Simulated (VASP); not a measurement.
# LiH: structure and properties in VASP

What structure does LiH take at this level, and what are its properties? The steps: relaxing cell and atoms (PBE), second relaxation, single point with fields (PBE), band structure (PBE), total and projected DOS (PBE), field gradients at the nuclei (PBE) and dielectric tensor and Born charges (PBE). The start is a cell from a database of measured crystal structures.

Main program and level: VASP 6.6.1; PBE; plane waves and PAW (Li_sv, H).

The database entry behind the starting cell differs from later determinations by our own check (the deuteride, about 0.2 % short), so it need not match the best structure at ambient conditions.

### Step 1. Set-up

Before any relaxation, the start is as follows. It takes space group Fm-3m (No. 225, cubic). Conventional cell: a = 4.074 Å, b = 4.074 Å, c = 4.074 Å, α = 90.00°, β = 90.00°, γ = 90.00°. Nearest to Li lie 6 H at 2.04 Å. Nearest to H lie 6 Li at 2.04 Å. Farther neighbours are not listed.

### Step 2. Relaxing cell and atoms (PBE)

The start need not lie at this functional's minimum. ISIF = 3 frees volume, shape and positions, and EDIFFG sets the threshold on forces and stress at which the search stops. PBE, the usual starting point, adds the gradient of the density.

File INCAR:

```
SYSTEM = LiH
PREC = Accurate
ENCUT = 650
EDIFF = 1E-06
NELM = 100
ISMEAR = 0
SIGMA = 0.05
LREAL = .FALSE.
ALGO = Normal
GGA = PE
NBANDS = 8
LORBIT = 11
LWAVE = .FALSE.
LCHARG = .FALSE.
KPAR = 2
IBRION = 2
NSW = 60
ISIF = 3
EDIFFG = -0.01
```

File POSCAR:

```
LiH
1.0
    0.0000000000      2.0367500000      2.0367500000
    2.0367500000      0.0000000000      2.0367500000
    2.0367500000      2.0367500000      0.0000000000
Li H
1 1
Direct
    0.0000000000      0.0000000000      0.0000000000
    0.5000000000      0.5000000000      0.5000000000
```

File KPOINTS:

```
Automatic mesh
0
Gamma
9 9 9
0 0 0
```

Potentials, in the order of the species: Li_sv and H (PBE family, release 64).

Run with:

```bash
$ mpirun -np 2 vasp_std
```

Output:

```text
[banner, memory and clock lines left out]
running    2 mpi-ranks, on    1 nodes
 distrk:  each k-point on    1 cores,    2 groups
 distr:  one band on    1 cores,    1 groups

 POSCAR found type information on POSCAR LiH
 POSCAR found :  2 types and       2 ions
 LDA part: xc-table for (Slater+PW92), standard interpolation
 POSCAR, INCAR and KPOINTS ok, starting setup
 FFT: planning ... GRIDC
 FFT: planning ... GRID_SOFT
 FFT: planning ... GRID
 WAVECAR not read
 entering main loop
       N       E                     dE             d eps       ncg     rms          rms(c)
DAV:   1    -0.259840221884E+01   -0.25984E+01   -0.16867E+03   568   0.523E+02
DAV:   2    -0.631279996707E+01   -0.37144E+01   -0.37144E+01   752   0.484E+01
DAV:   3    -0.636256826848E+01   -0.49768E-01   -0.49768E-01   680   0.563E+00
DAV:   4    -0.636328829806E+01   -0.72003E-03   -0.72003E-03   856   0.435E-01
DAV:   5    -0.636329138505E+01   -0.30870E-05   -0.30870E-05   728   0.191E-02    0.286E+00
DAV:   6    -0.618071582745E+01    0.18258E+00   -0.16073E-01   640   0.136E+00    0.142E+00
DAV:   7    -0.612075961311E+01    0.59956E-01   -0.20320E-01   712   0.172E+00    0.219E-01
DAV:   8    -0.612259598501E+01   -0.18364E-02   -0.43230E-03   680   0.451E-01    0.421E-02
DAV:   9    -0.612253616040E+01    0.59825E-04   -0.17841E-04   752   0.579E-02    0.716E-03
DAV:  10    -0.612253329226E+01    0.28681E-05   -0.55106E-06   680   0.191E-02    0.252E-03
DAV:  11    -0.612253269191E+01    0.60035E-06   -0.23307E-07   520   0.231E-03
   1 F= -.61225327E+01 E0= -.61225327E+01  d E =-.612253E+01
 curvature:   0.00 expect dE= 0.000E+00 dE for cont linesearch  0.000E+00
 trial: gam= 0.00000 g(F)=  0.276E-62 g(S)=  0.289E-02 ort = 0.000E+00 (trialstep = 0.100E+01)
 search vector abs. value=  0.289E-02
 bond charge predicted
       N       E                     dE             d eps       ncg     rms          rms(c)
DAV:   1    -0.612566171620E+01   -0.31284E-02   -0.18451E-02   656   0.997E-01    0.274E-01
DAV:   2    -0.612530389825E+01    0.35782E-03   -0.52816E-04   664   0.193E-01    0.163E-01
DAV:   3    -0.612505953283E+01    0.24437E-03   -0.34456E-04   960   0.962E-02    0.121E-02
DAV:   4    -0.612505460120E+01    0.49316E-05   -0.39378E-06   576   0.224E-02    0.481E-03
DAV:   5    -0.612506044873E+01   -0.58475E-05   -0.24301E-06   808   0.952E-03    0.925E-04
DAV:   6    -0.612506005601E+01    0.39271E-06   -0.51682E-08   312   0.216E-03
   2 F= -.61250601E+01 E0= -.61250601E+01  d E =-.252736E-02
 ZBRENT: can't locate minimum, use default step
 trial-energy change:   -0.002527  1 .order   -0.002526   -0.002885   -0.002167
 step:   4.0000(harm=  4.0176)  dis= 0.00000  next Energy=    -6.128329 (dE=-0.580E-02)
 bond charge predicted
       N       E                     dE             d eps       ncg     rms          rms(c)
DAV:   1    -0.613376302420E+01   -0.87026E-02   -0.17446E-01   648   0.314E+00    0.834E-01
DAV:   2    -0.613019459127E+01    0.35684E-02   -0.50570E-03   632   0.614E-01    0.495E-01
DAV:   3    -0.612825992898E+01    0.19347E-02   -0.31820E-03   960   0.296E-01    0.372E-02
DAV:   4    -0.612823752772E+01    0.22401E-04   -0.35731E-05   560   0.691E-02    0.160E-02
DAV:   5    -0.612825303173E+01   -0.15504E-04   -0.23666E-05   880   0.294E-02    0.293E-03
DAV:   6    -0.612825155495E+01    0.14768E-05   -0.34680E-07   320   0.582E-03    0.719E-04
DAV:   7    -0.612825159172E+01   -0.36768E-07   -0.15095E-07   280   0.334E-03
   3 F= -.61282516E+01 E0= -.61282516E+01  d E =-.571890E-02
 curvature:  -2.01 expect dE=-0.499E-05 dE for cont linesearch -0.499E-05
 trial: gam= 0.00000 g(F)=  0.805E-63 g(S)=  0.248E-05 ort =-0.846E-04 (trialstep = 0.160E+01)
 search vector abs. value=  0.248E-05
 reached required accuracy - stopping structural energy minimisation
```

Run time: 5.6 s. Hardware: 2 MPI ranks of Intel Xeon Platinum 8375C at 2.90GHz (Ice Lake), shared host; peak memory 0.23 GiB; 8.1 s of CPU time.

The logs omit lines about the potential files and the build; timing stands in the text.

Parts of OUTCAR (step 2):

```text
ion  position               nearest neighbor table
   1  0.000  0.000  0.000-
   2  0.500  0.500  0.500-

  LATTYP: Found a face centered cubic cell.
 ALAT       =     4.0735000000

 Subroutine GETGRP returns: Found 48 space group operations
 (whereof 48 operations were pure point group operations)

The static configuration has the point symmetry O_h .

 Found     35 irreducible k-points:

   k-points           NKPTS =     35   k-points in BZ     NKDIM =     35   number of bands    NBANDS=      8

   dimension x,y,z NGX =    24 NGY =   24 NGZ =   24
   dimension x,y,z NGXF=    48 NGYF=   48 NGZF=   48

   ENCUT  =  650.0 eV  47.77 Ry    6.91 a.u.   5.99  5.99  5.99*2*pi/ulx,y,z

   NELECT =       4.0000    total number of electrons

 k-points in reciprocal lattice and weights: Automatic mesh
   0.00000000  0.00000000  0.00000000       0.001
   0.11111111  0.00000000  0.00000000       0.011
   0.22222222  0.00000000  0.00000000       0.011
   0.33333333  0.00000000  0.00000000       0.011
   0.44444444  0.00000000  0.00000000       0.011
   0.11111111  0.11111111  0.00000000       0.008
   0.22222222  0.11111111  0.00000000       0.033
   0.33333333  0.11111111  0.00000000       0.033
   0.44444444  0.11111111  0.00000000       0.033
[...]
-0.33333333  0.44444444  0.11111111       0.033
  -0.33333333  0.44444444  0.22222222       0.033

 average (electrostatic) potential at core
       1 -63.1776       2 -33.9337

 E-fermi :   0.4582

 k-point     1 :       0.0000    0.0000    0.0000
  band No.  band energies     occupation
      1     -44.1380      2.00000
      2      -5.3376      2.00000
      3      16.3515      0.00000
      4      18.1316      0.00000
      5      18.1316      0.00000
      6      18.1316      0.00000
      7      22.8661      0.00000
    ...

 k-point     2 :       0.1111    0.0000    0.0000
  band No.  band energies     occupation
      1     -44.1325      2.00000
      2      -5.1198      2.00000
      3      14.5283      0.00000
      4      16.9891      0.00000
      5      17.6667      0.00000
      6      17.6667      0.00000
      7      22.3350      0.00000
    ...

 k-point     3 :       0.2222    0.0000    0.0000
  band No.  band energies     occupation
      1     -44.1183      2.00000
      2      -4.4850      2.00000
      3      10.8203      0.00000
      4      15.6064      0.00000
      5      16.9930      0.00000
      6      16.9930      0.00000
      7      23.0214      0.00000
    ...

  Total        0.0058561      0.0058561      0.0058561     -0.0000000     -0.0000000      0.0000000
  in kB        0.5886077      0.5886077      0.5886077     -0.0000000     -0.0000000      0.0000000
  external PRESSURE =       0.5886077 kB  Pullay stress =       0.0000000 kB

  energy-cutoff  :      650.00
  volume of cell :       15.94
      direct lattice vectors                 reciprocal lattice vectors
     0.000000000  1.997509667  1.997509667    -0.250311680  0.250311680  0.250311680
     1.997509667  0.000000000  1.997509667     0.250311680 -0.250311680  0.250311680
     1.997509667  1.997509667  0.000000000     0.250311680  0.250311680 -0.250311680

 POSITION                                       TOTAL-FORCE (eV/Angst)
 -----------------------------------------------------------------------------------
      0.00000      0.00000      0.00000         0.000000     -0.000000      0.000000
      1.99751      1.99751      1.99751        -0.000000      0.000000     -0.000000
 -----------------------------------------------------------------------------------
    total drift:                                0.000000     -0.000000     -0.000000

  FREE ENERGIE OF THE ION-ELECTRON SYSTEM (eV)
  ---------------------------------------------------
  free  energy   TOTEN  =        -6.1282515917 eV

  energy  without entropy=       -6.1282515917  energy(sigma->0) =       -6.12825159

 reached required accuracy - stopping structural energy minimisation

 total charge
# of ion       s       p       d       tot
------------------------------------------
    1        2.022   0.061   0.000   2.082
    2        0.545   0.002   0.000   0.547
--------------------------------------------------
tot          2.567   0.062   0.000   2.630

[... 3 further parts left out ...]
```

CONTCAR:

```
LiH
   1.00000000000000
     0.0000000000000000    1.9975096674038508    1.9975096674038508
     1.9975096674038508    0.0000000000000000    1.9975096674038508
     1.9975096674038508    1.9975096674038508    0.0000000000000000
  Li              H
     1     1
Direct
     0.0000000000000000    0.0000000000000000    0.0000000000000000
     0.5000000000000000    0.5000000000000000    0.5000000000000000
```

The gap is read on the k-mesh alone, so it is an upper bound where the band edges lie off the mesh. The run keeps the 48 symmetry operations of its start, so it cannot find a distortion of lower symmetry.

Step by step:

| step | energy less that of the first step (eV) | largest force (eV/Å) | pressure (GPa) | volume (Å³) |
| --- | --- | --- | --- | --- |
| 1 | 0.0000 | 0.0000 | -1.89 | 16.90 |
| 2 | -0.0025 | 0.0000 | -1.44 | 16.66 |
| 3 | -0.0057 | 0.0000 | 0.06 | 15.94 |

| conventional cell, symmetrised | before | after | change |
| --- | --- | --- | --- |
| a (Å) | 4.074 | 3.995 | -1.9 % |
| b (Å) | 4.074 | 3.995 | -1.9 % |
| c (Å) | 4.074 | 3.995 | -1.9 % |
| volume (Å³/atom) | 8.45 | 7.97 | -5.7 % |

Final coordinates:

```
Li H
1.0
     0.00000    1.99751    1.99751
     1.99751    0.00000    1.99751
     1.99751    1.99751    0.00000
Li H
1 1
Direct
  0.00000 0.00000 0.00000
  0.50000 0.50000 0.50000
```

Numbers from this step:

- electrons: 4
- bands: 8
- irreducible k-points: 35
- symmetry operations: 48
- free energy (TOTEN): -6.128 eV
- Fermi energy: 0.4582 eV
- pressure: 0.05886 GPa
- metallic: no
- valence top at k: -0.4444, 0.4444, 0
- conduction bottom at k: -0.4444, 0.4444, 0
- least direct gap at k: -0.4444, 0.4444, 0
- SCF cycles over all ionic steps: 24
- gap on the k-mesh: 3.271 eV
- least direct gap on the k-mesh: 3.271 eV

It ends with forces that vanish by symmetry and a pressure of 0.06 GPa. The volume lies -5.7 % from that of the database's start, which holds the thermal and zero-point expansion of its experiment.

### Step 3. Second relaxation

A relaxation keeps the plane waves of the cell it began with, so it is repeated from the new cell, on a basis made for it. The mesh changes with the cell too.

INCAR is that of step 2.

File POSCAR:

```
LiH
1.0
    0.0000000000      1.9975096674      1.9975096674
    1.9975096674      0.0000000000      1.9975096674
    1.9975096674      1.9975096674      0.0000000000
Li H
1 1
Direct
    0.0000000000      0.0000000000      0.0000000000
    0.5000000000      0.5000000000      0.5000000000
```

File KPOINTS:

```
Automatic mesh
0
Gamma
10 10 10
0 0 0
```

Run with:

```bash
$ mpirun -np 2 vasp_std
```

Output:

```text
[... set-up lines as in an earlier step ...]
 entering main loop
       N       E                     dE             d eps       ncg     rms          rms(c)
DAV:   1    -0.211512501511E+01   -0.21151E+01   -0.18636E+03   752   0.559E+02
DAV:   2    -0.631220721974E+01   -0.41971E+01   -0.41971E+01  1080   0.539E+01
DAV:   3    -0.637027334536E+01   -0.58066E-01   -0.58066E-01   888   0.592E+00
DAV:   4    -0.637070381120E+01   -0.43047E-03   -0.43047E-03  1184   0.463E-01
DAV:   5    -0.637070445387E+01   -0.64267E-06   -0.64267E-06   944   0.135E-02    0.289E+00
DAV:   6    -0.618708699679E+01    0.18362E+00   -0.15539E-01   864   0.136E+00    0.145E+00
DAV:   7    -0.612518419657E+01    0.61903E-01   -0.20290E-01   944   0.175E+00    0.221E-01
DAV:   8    -0.612691386832E+01   -0.17297E-02   -0.39854E-03   904   0.452E-01    0.435E-02
DAV:   9    -0.612684841456E+01    0.65454E-04   -0.18010E-04  1040   0.599E-02    0.632E-03
DAV:  10    -0.612684428790E+01    0.41267E-05   -0.52820E-06   928   0.187E-02    0.231E-03
DAV:  11    -0.612684366813E+01    0.61978E-06   -0.20244E-07   704   0.211E-03
   1 F= -.61268437E+01 E0= -.61268437E+01  d E =-.612684E+01
 curvature:   0.00 expect dE= 0.000E+00 dE for cont linesearch  0.000E+00
 trial: gam= 0.00000 g(F)=  0.944E-63 g(S)=  0.201E-05 ort = 0.000E+00 (trialstep = 0.100E+01)
 search vector abs. value=  0.201E-05
 reached required accuracy - stopping structural energy minimisation
```

Wall time 4.8 s (2 MPI ranks); peak memory 0.24 GiB; 4.7 s of CPU time.

Parts of OUTCAR (step 3):

```text
  LATTYP: Found a face centered cubic cell.
 ALAT       =     3.9950193348

The static configuration has the point symmetry O_h .

 Found     47 irreducible k-points:

   k-points           NKPTS =     47   k-points in BZ     NKDIM =     47   number of bands    NBANDS=      8

   ENCUT  =  650.0 eV  47.77 Ry    6.91 a.u.   5.87  5.87  5.87*2*pi/ulx,y,z

   NELECT =       4.0000    total number of electrons

 E-fermi :   0.4765

 k-point     1 :       0.0000    0.0000    0.0000
  band No.  band energies     occupation
      1     -44.1389      2.00000
      2      -5.3374      2.00000
      3      16.3518      0.00000
      4      18.1317      0.00000
      5      18.1317      0.00000
      6      18.1317      0.00000
      7      22.8661      0.00000
    ...

 k-point     2 :       0.1000    0.0000    0.0000
  band No.  band energies     occupation
      1     -44.1341      2.00000
      2      -5.1589      2.00000
      3      14.8558      0.00000
      4      17.1386      0.00000
      5      17.7392      0.00000
      6      17.7392      0.00000
      7      22.2967      0.00000
    ...

  Total        0.0052649      0.0052649      0.0052649     -0.0000000     -0.0000000      0.0000000
  in kB        0.5291780      0.5291780      0.5291780     -0.0000000     -0.0000000      0.0000000
  external PRESSURE =       0.5291780 kB  Pullay stress =       0.0000000 kB

 POSITION                                       TOTAL-FORCE (eV/Angst)
 -----------------------------------------------------------------------------------
      0.00000      0.00000      0.00000         0.000000     -0.000000     -0.000000
      1.99751      1.99751      1.99751        -0.000000      0.000000      0.000000
 -----------------------------------------------------------------------------------
    total drift:                                0.000000     -0.000000     -0.000000

  FREE ENERGIE OF THE ION-ELECTRON SYSTEM (eV)
  ---------------------------------------------------
  free  energy   TOTEN  =        -6.1268436681 eV

  energy  without entropy=       -6.1268436681  energy(sigma->0) =       -6.12684367

[... 6 parts as in an earlier step ...]

[... 6 further parts left out ...]
```

Little changed from the start: no atom moved by 0.005 Å and no cell edge by 0.1 %.

This step gave:

```yaml
irreducible_k_points: 47
free_energy_toten: -6.127 eV
fermi_energy: 0.4765 eV
pressure: 0.05292 GPa
valence_top_at_k: 0.5, 0.5, 0
conduction_bottom_at_k: 0.5, 0.5, 0
least_direct_gap_at_k: 0.5, 0.5, 0
scf_cycles_over_all_ionic_steps: 11
gap_on_the_k_mesh: 2.972 eV
least_direct_gap_on_the_k_mesh: 2.972 eV
```

It ends with forces that vanish by symmetry and a pressure of 0.05 GPa. The volume moved by under 0.01 %: the run met its threshold at the first step.

(Continued in part 2 of 4.)

[Lines on the potential files, build, host, timing and source positions are cut from VASP's logs without a mark.]

[Logs are printed without paths, hosts, clocks, repeated set-up lines and the standing remarks that a program may print on its own settings, such as how far it seeks lower states.]

[Hosts, paths, dates, database ids (printed as entryN), source tags and the programs' standing remarks are cut or masked in the printed files.]

[A measured line is paired with the nearest computed mode of its activity, which favours agreement.]

[In band tables of VASP the shares of atoms and orbitals are scaled to a sum of 1 inside the atoms' spheres.]
